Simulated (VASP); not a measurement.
# Ti8As7 (a cell with a defect) in VASP: single point with PBEsol

Aim: the single point of Ti8As7 (a cell with a defect) with PBEsol.

Program: VASP 6.6.1. These are calculated values, not measurements. Logs are shortened: lines on timing, memory, paths and dates and some standing lists are left out, and cuts for length are marked.

## 1. The cell of the first run

The cell holds a defect, 15 atoms: a = 7.360 Å, b = 7.360 Å, c = 6.024 Å, α = 90.00°, β = 90.00°, γ = 120.00°.

## 2. Single point, PBEsol

Input file INCAR:

```
PREC = Accurate ; ENCUT = 400
EDIFF = 1E-6 ; ISMEAR = -1
SIGMA = 0.1 ; LREAL = F
LASPH = T ; NELM = 120
ALGO = Normal ; ISIF = 2
LWAVE = F ; LCHARG = F
GGA = PS ; NBANDS = 78
GGA_COMPAT = F
```

Input file KPOINTS:

```
Automatic mesh
0
Gamma
  2 2 3
```

Input file POSCAR:

```
Ti8As7
1.0
    7.3603750050      0.0000000000      0.0000000000
   -3.6801875025      6.3742717357      0.0000000000
    0.0000000000      0.0000000000      6.0236670400
Ti As
8 7
Direct
    0.0000000000      0.0000000000      0.5000000000
    0.0000000000      0.0000000000      0.0000000000
    0.0000000000      0.5000000000      0.5000000000
    0.0000000000      0.5000000000      0.0000000000
    0.5000000000      0.0000000000      0.5000000000
    0.5000000000      0.0000000000      0.0000000000
    0.5000000000      0.5000000000      0.5000000000
    0.5000000000      0.5000000000      0.0000000000
    0.3333333333      0.1666666667      0.7500000000
    0.3333333333      0.6666666667      0.7500000000
    0.1666666667      0.8333333333      0.2500000000
    0.8333333333      0.1666666667      0.7500000000
    0.6666666667      0.3333333333      0.2500000000
    0.8333333333      0.6666666667      0.7500000000
    0.6666666667      0.8333333333      0.2500000000
```

Potentials or basis: VASP PAW PBE potentials, release 64 (Ti_sv, As).

Command:

```console
$ cat potpaw_PBE.64/Ti_sv/POTCAR potpaw_PBE.64/As/POTCAR > POTCAR
$ mpirun -np 1 vasp_std > vasp.out
```

OUTCAR:

```text
PREC = Accurate
   ENCUT = 400
   EDIFF = 1E-6
   ISMEAR = -1
   LREAL = F
   LASPH = T
   NELM = 120
   ISIF = 2
   GGA = PS

 ion  position               nearest neighbor table
   1  0.000  0.000  0.500-  14 2.60   9 2.60  15 2.60  11 2.60  12 2.60
   2  0.000  0.000  0.000-  14 2.60   9 2.60  15 2.60  11 2.60  12 2.60
   3  0.000  0.500  0.500-  11 2.60  12 2.60  10 2.60  13 2.60  14 2.60
   4  0.000  0.500  0.000-  11 2.60  12 2.60  10 2.60  13 2.60  14 2.60
   5  0.500  0.000  0.500-  10 2.60  13 2.60  12 2.60  11 2.60   9 2.60  15 2.60
   6  0.500  0.000  0.000-  10 2.60  13 2.60  12 2.60  11 2.60   9 2.60  15 2.60
   7  0.500  0.500  0.500-   9 2.60  15 2.60  14 2.60  10 2.60  13 2.60
   8  0.500  0.500  0.000-   9 2.60  15 2.60  14 2.60  10 2.60  13 2.60
   9  0.333  0.167  0.750-   7 2.60   8 2.60   1 2.60   2 2.60   5 2.60   6 2.60
  10  0.333  0.667  0.750-   5 2.60   6 2.60   3 2.60   4 2.60   7 2.60   8 2.60
  11  0.167  0.833  0.250-   3 2.60   4 2.60   5 2.60   6 2.60   1 2.60   2 2.60
  12  0.833  0.167  0.750-   3 2.60   4 2.60   5 2.60   6 2.60   1 2.60   2 2.60
  13  0.667  0.333  0.250-   5 2.60   6 2.60   3 2.60   4 2.60   7 2.60   8 2.60
  14  0.833  0.667  0.750-   1 2.60   2 2.60   7 2.60   8 2.60   3 2.60   4 2.60
  15  0.667  0.833  0.250-   7 2.60   8 2.60   1 2.60   2 2.60   5 2.60   6 2.60

  LATTYP: Found a hexagonal cell.
 ALAT       =     7.3603750050
 C/A-ratio  =     0.8183913233

  Lattice vectors:

 A1 = (   7.3603750050,   0.0000000000,   0.0000000000)
 A2 = (  -3.6801875025,   6.3742717357,   0.0000000000)
 A3 = (   0.0000000000,   0.0000000000,   6.0236670400)

Analysis of symmetry for initial positions (statically):
=====================================================================
 Subroutine PRICEL returns:
 Original cell was already a primitive cell.

 Routine SETGRP: Setting up the symmetry group for a
 hexagonal supercell.

 Subroutine GETGRP returns: Found 12 space group operations
 (whereof  2 operations were pure point group operations)
 out of a pool of 24 trial point group operations.

The static configuration has the point symmetry C_1h.
 The point group associated with its full space group is D_3h.

Analysis of symmetry for dynamics (positions and initial velocities):
=====================================================================
 Subroutine PRICEL returns:
 Original cell was already a primitive cell.

 Routine SETGRP: Setting up the symmetry group for a
 hexagonal supercell.

 Subroutine GETGRP returns: Found 12 space group operations
 (whereof  2 operations were pure point group operations)
 out of a pool of 24 trial point group operations.

The dynamic configuration has the point symmetry C_1h.
 The point group associated with its full space group is D_3h.

 Subroutine INISYM returns: Found 12 space group operations
 (whereof  2 operations are pure point group operations),
 and found     1 'primitive' translations

----------------------------------------------------------------------------------------

                                     Primitive cell

  volume of cell :     282.6126

  direct lattice vectors                    reciprocal lattice vectors
     7.360375005  0.000000000  0.000000000     0.135862643  0.078440333  0.000000000
    -3.680187502  6.374271736  0.000000000     0.000000000  0.156880667  0.000000000
     0.000000000  0.000000000  6.023667040     0.000000000  0.000000000  0.166011832

  length of vectors
     7.360375005  7.360375005  6.023667040     0.156880667  0.156880667  0.166011832

  position of ions in fractional coordinates (direct lattice)
     0.000000000  0.000000000  0.500000000
     0.000000000  0.000000000  0.000000000
     0.000000000  0.500000000  0.500000000
     0.000000000  0.500000000  0.000000000
     0.500000000  0.000000000  0.500000000
     0.500000000  0.000000000  0.000000000
     0.500000000  0.500000000  0.500000000
     0.500000000  0.500000000  0.000000000
     0.333333333  0.166666667  0.750000000
     0.333333333  0.666666667  0.750000000
     0.166666667  0.833333333  0.250000000
     0.833333333  0.166666667  0.750000000
     0.666666667  0.333333333  0.250000000
     0.833333333  0.666666667  0.750000000
     0.666666667  0.833333333  0.250000000

  ion indices of the primitive-cell ions
   primitive index   ion index
                 1           1
                 2           2
                 3           3
                 4           4
                 5           5
                 6           6
                 7           7
                 8           8
                 9           9
                10          10
                11          11
                12          12
                13          13
                14          14
                15          15

----------------------------------------------------------------------------------------

 KPOINTS: Automatic mesh

Automatic generation of k-mesh.
 Grid dimensions read from file:
 generate k-points for:    2    2    3

 Generating k-lattice:

  Cartesian coordinates                     Fractional coordinates (reciprocal lattice)
     0.067931321  0.039220167  0.000000000     0.500000000  0.000000000  0.000000000
     0.000000000  0.078440333  0.000000000     0.000000000  0.500000000  0.000000000
     0.000000000  0.000000000  0.055337277     0.000000000  0.000000000  0.333333333

  Length of vectors
     0.078440333  0.078440333  0.055337277

  Shift w.r.t. Gamma in fractional coordinates (k-lattice)
     0.000000000  0.000000000  0.000000000

 Subroutine IBZKPT returns following result:
 ===========================================

 Found      4 irreducible k-points:

 Following reciprocal coordinates:
            Coordinates               Weight
  0.000000  0.000000  0.000000      1.000000
  0.500000  0.000000  0.000000      3.000000
  0.000000  0.000000  0.333333      2.000000
  0.500000  0.000000  0.333333      6.000000
   k-points           NKPTS =      4   k-points in BZ     NKDIM =      4   number of bands    NBANDS=     78
   number of dos      NEDOS =    301   number of ions     NIONS =     15
   total plane-waves  NPLWV =  92160
   dimension x,y,z NGX =    48 NGY =   48 NGZ =   40
   dimension x,y,z NGXF=    96 NGYF=   96 NGZF=   80
   ions per type =               8   7
   NGX,Y,Z   is equivalent  to a cutoff of  10.84, 10.84, 11.04 a.u.
   NGXF,Y,Z  is equivalent  to a cutoff of  21.68, 21.68, 22.08 a.u.
 SYSTEM =  unknown system
   PREC   = accura    normal or accurate (medium, high low for compatibility)
   ISTART =      0    job   : 0-new  1-cont  2-samecut
   ICHARG =      2    charge: 1-file 2-atom 10-const
   ISPIN  =      1    spin polarized calculation?
   LNONCOLLINEAR =      F non collinear calculations
   LSORBIT =      F    spin-orbit coupling
   LASPH  =      T    aspherical Exc in radial PAW
   ENCUT  =  400.0 eV  29.40 Ry    5.42 a.u.  12.00 12.00  9.82*2*pi/ulx,y,z
   NELM   =    120;   NELMIN=  2; NELMDL= -5     # of ELM steps
   EDIFF  = 0.1E-05   stopping-criterion for ELM
   LREAL  =      F    real-space projection
   EDIFFG = 0.1E-04   stopping-criterion for IOM
   NSW    =      0    number of steps for IOM
   IBRION =     -1    ionic relax: 0-MD 1-quasi-New 2-CG
   NFREE  =      0    steps in history (QN), initial steepest desc. (CG)
   ISIF   =      2    stress and relaxation
   ISYM   =      2    0-nonsym 1-usesym 2-fastsym
   POTIM  = 0.5000    time-step for ionic-motion
   TEBEG  =    0.0;   TEEND  =   0.0 temperature during run
   PSTRESS=    0.0 pullay stress
   NELECT =     131.0000    total number of electrons
   NUPDOWN=      -1.0000    fix difference up-down
   EMIN   =  10.00;   EMAX   =-10.00  energy-range for DOS
   EFERMI =   0.00;   METHOD = LEGACY
   ISMEAR =    -1;   SIGMA  =   0.10  broadening in eV -4-tet -1-fermi 0-gaus
   EFERMI_NEDOS =   21; number of points for ismear=-14 and -15
   IALGO  =     38    algorithm
   IMIX   =      4    mixing-type and parameters
     AMIX     =   0.40;   BMIX     =  1.00
     AMIX_MAG =   1.60;   BMIX_MAG =  1.00
  volume/ion in A,a.u.               =      18.84       127.14
  Fermi-wavevector in a.u.,A,eV,Ry     =   1.266975  2.394236 21.840427  1.605226
  Thomas-Fermi vector in A             =   2.400148
   LORBIT       =      0    0 simple, 1 ext, 2 COOP (PROOUT), +10 PAW based schemes
   GGA     = PS    functional components
   LHFCALC =     F    Hartree Fock is set to
   AEXX    =    0.0000 exact exchange contribution
   IVDW    =     0    specifies the selected vdW correction
   LEPSILON=     F    determine dielectric tensor
   LRPA    =     F    only Hartree local field effects (RPA)
 non-spin polarized calculation
  energy-cutoff  :      400.00
  volume of cell :      282.61
 maximum number of plane-waves:      5140
   NGX = 25   NGY = 25   NGZ = 19

 number of electron     130.9999850 magnetization

 Free energy of the ion-electron system (eV)
  ---------------------------------------------------
  ext. energy  EPLUGINS =         0.00000000
  ---------------------------------------------------
  free energy    TOTEN  =      -113.75558253 eV

  energy without entropy =     -113.23067010  energy(sigma->0) =     -113.49312632

 E-fermi :   6.8865     XC(G=0): -10.8929

 val. band max:        6.8644754017   @ k =   0.5000   0.0000   0.3333
 cond. band min:       6.8953870404   @ k =   0.0000   0.0000   0.0000
 fundamental gap:      0.0309116387
 Fermi energy:         6.8865189122

 k-point     1 :       0.0000    0.0000    0.0000
  band No.  band energies     occupation
      1     -50.3197      2.00000
      2     -50.2917      2.00000
      3     -50.2427      2.00000
      4     -50.2391      2.00000
      5     -50.2391      2.00000
      6     -50.2148      2.00000
[... 69 lines left out ...]
     76       8.0128      0.00003
     77       8.0298      0.00002

 k-point     2 :       0.5000    0.0000    0.0000
  band No.  band energies     occupation
      1     -50.3196      2.00000
      2     -50.2916      2.00000
      3     -50.2414      2.00000
      4     -50.2403      2.00000
      5     -50.2393      2.00000
      6     -50.2137      2.00000
[... 69 lines left out ...]
     76       8.0454      0.00002
     77       8.0471      0.00002

 k-point     3 :       0.0000    0.0000    0.3333
  band No.  band energies     occupation
      1     -50.3127      2.00000
      2     -50.2986      2.00000
      3     -50.2356      2.00000
      4     -50.2324      2.00000
      5     -50.2324      2.00000
      6     -50.2215      2.00000
[... 69 lines left out ...]
     76       8.0297      0.00002
     77       8.0873      0.00001

 k-point     4 :       0.5000    0.0000    0.3333
  band No.  band energies     occupation
      1     -50.3127      2.00000
      2     -50.2987      2.00000
      3     -50.2346      2.00000
      4     -50.2335      2.00000
      5     -50.2326      2.00000
      6     -50.2208      2.00000
[... 69 lines left out ...]
     76       7.8216      0.00017
     77       7.8469      0.00013
 [bands above 77 left out]

------------------------ aborting loop because EDIFF is reached ----------------------------------------

  FORCE on cell =-STRESS in cart. coord.  units (eV):
  Direction    XX          YY          ZZ          XY          YZ          ZX
  --------------------------------------------------------------------------------------
  -------------------------------------------------------------------------------------
  Total      -10.1248273    -10.1248273     -5.6601365      0.0000000     -0.0000000     -0.0000000
  in kB      -57.3993183    -57.3993183    -32.0882484      0.0000000     -0.0000000     -0.0000000
  external PRESSURE =     -48.9622950 kB  Pullay stress =       0.0000000 kB

 VOLUME and BASIS-vectors are now :
 -----------------------------------------------------------------------------
  energy-cutoff  :      400.00
  volume of cell :      282.61
      direct lattice vectors                 reciprocal lattice vectors
     7.360375005  0.000000000  0.000000000     0.135862643  0.078440333  0.000000000
    -3.680187502  6.374271736  0.000000000     0.000000000  0.156880667  0.000000000
     0.000000000  0.000000000  6.023667040     0.000000000  0.000000000  0.166011832

 POSITION                                       TOTAL-FORCE (eV/Angst)
 -----------------------------------------------------------------------------------
      0.00000      0.00000      3.01183        -0.000000     -0.280226      0.129663
      0.00000      0.00000      0.00000        -0.000000     -0.280226     -0.129663
     -1.84009      3.18714      3.01183        -0.242683      0.140113      0.129663
     -1.84009      3.18714      0.00000        -0.242683      0.140113     -0.129663
      3.68019      0.00000      3.01183         0.000000     -0.000000      0.035971
      3.68019      0.00000      0.00000         0.000000     -0.000000     -0.035971
      1.84009      3.18714      3.01183         0.242683      0.140113      0.129663
      1.84009      3.18714      0.00000         0.242683      0.140113     -0.129663
      1.84009      1.06238      4.51775        -0.352307      0.203405      0.000000
     -0.00000      4.24951      4.51775        -0.000000     -0.406810     -0.000000
     -1.84009      5.31189      1.50592        -0.038838     -0.022423      0.000000
      5.52028      1.06238      4.51775         0.352307      0.203405     -0.000000
      3.68019      2.12476      1.50592         0.000000      0.044846      0.000000
      3.68019      4.24951      4.51775         0.000000     -0.000000     -0.000000
      1.84009      5.31189      1.50592         0.038838     -0.022423     -0.000000
 -----------------------------------------------------------------------------------
    total drift:                                0.000000     -0.000001      0.000000

  FREE ENERGIE OF THE ION-ELECTRON SYSTEM (eV)
  ---------------------------------------------------
  free  energy   TOTEN  =      -113.7555825308 eV

  energy  without entropy=     -113.2306701032  energy(sigma->0) =     -113.49312632
```

Wall time 3.1 min (1 thread of AMD EPYC 7R43 (Zen 3), shared host); peak memory 0.26 GiB.

Results:

```
Free energy            : -113.7556 eV
Pressure               : -4.9 GPa
Largest force          : 0.407 eV/Å
Band gap on the k mesh : zero (an odd number of electrons rules out a gap without spin polarisation)
```

Forces on the atoms (eV/Å):
```
Ti   0.000 -0.280  0.130
Ti   0.000 -0.280 -0.130
Ti  -0.243  0.140  0.130
Ti  -0.243  0.140 -0.130
Ti   0.000  0.000  0.036
Ti   0.000  0.000 -0.036
Ti   0.243  0.140  0.130
Ti   0.243  0.140 -0.130
As  -0.352  0.203  0.000
As   0.000 -0.407  0.000
As  -0.039 -0.022  0.000
As   0.352  0.203  0.000
As   0.000  0.045  0.000
As   0.000  0.000  0.000
As   0.039 -0.022  0.000
```

Levels at points of the mesh, in eV from the Fermi level:
```tsv
k point	band 61	band 62	band 63	band 64	band 65	band 66	band 67	band 68	band 69	band 70
(0.00, 0.00, 0.00)	-1.22	-0.82	-0.77	-0.18	-0.18	-0.12	-0.12	0.01	0.01	0.62
(0.50, 0.00, 0.00)	-1.22	-1.00	-0.74	-0.52	-0.19	0.04	0.24	0.45	0.45	0.59
```

Caveat: the k points lie up to 0.49 Å⁻¹ apart, too coarse for converged energies and pressures of a metal; the PAW data sets were made with another functional, which shifts forces and pressure a little.
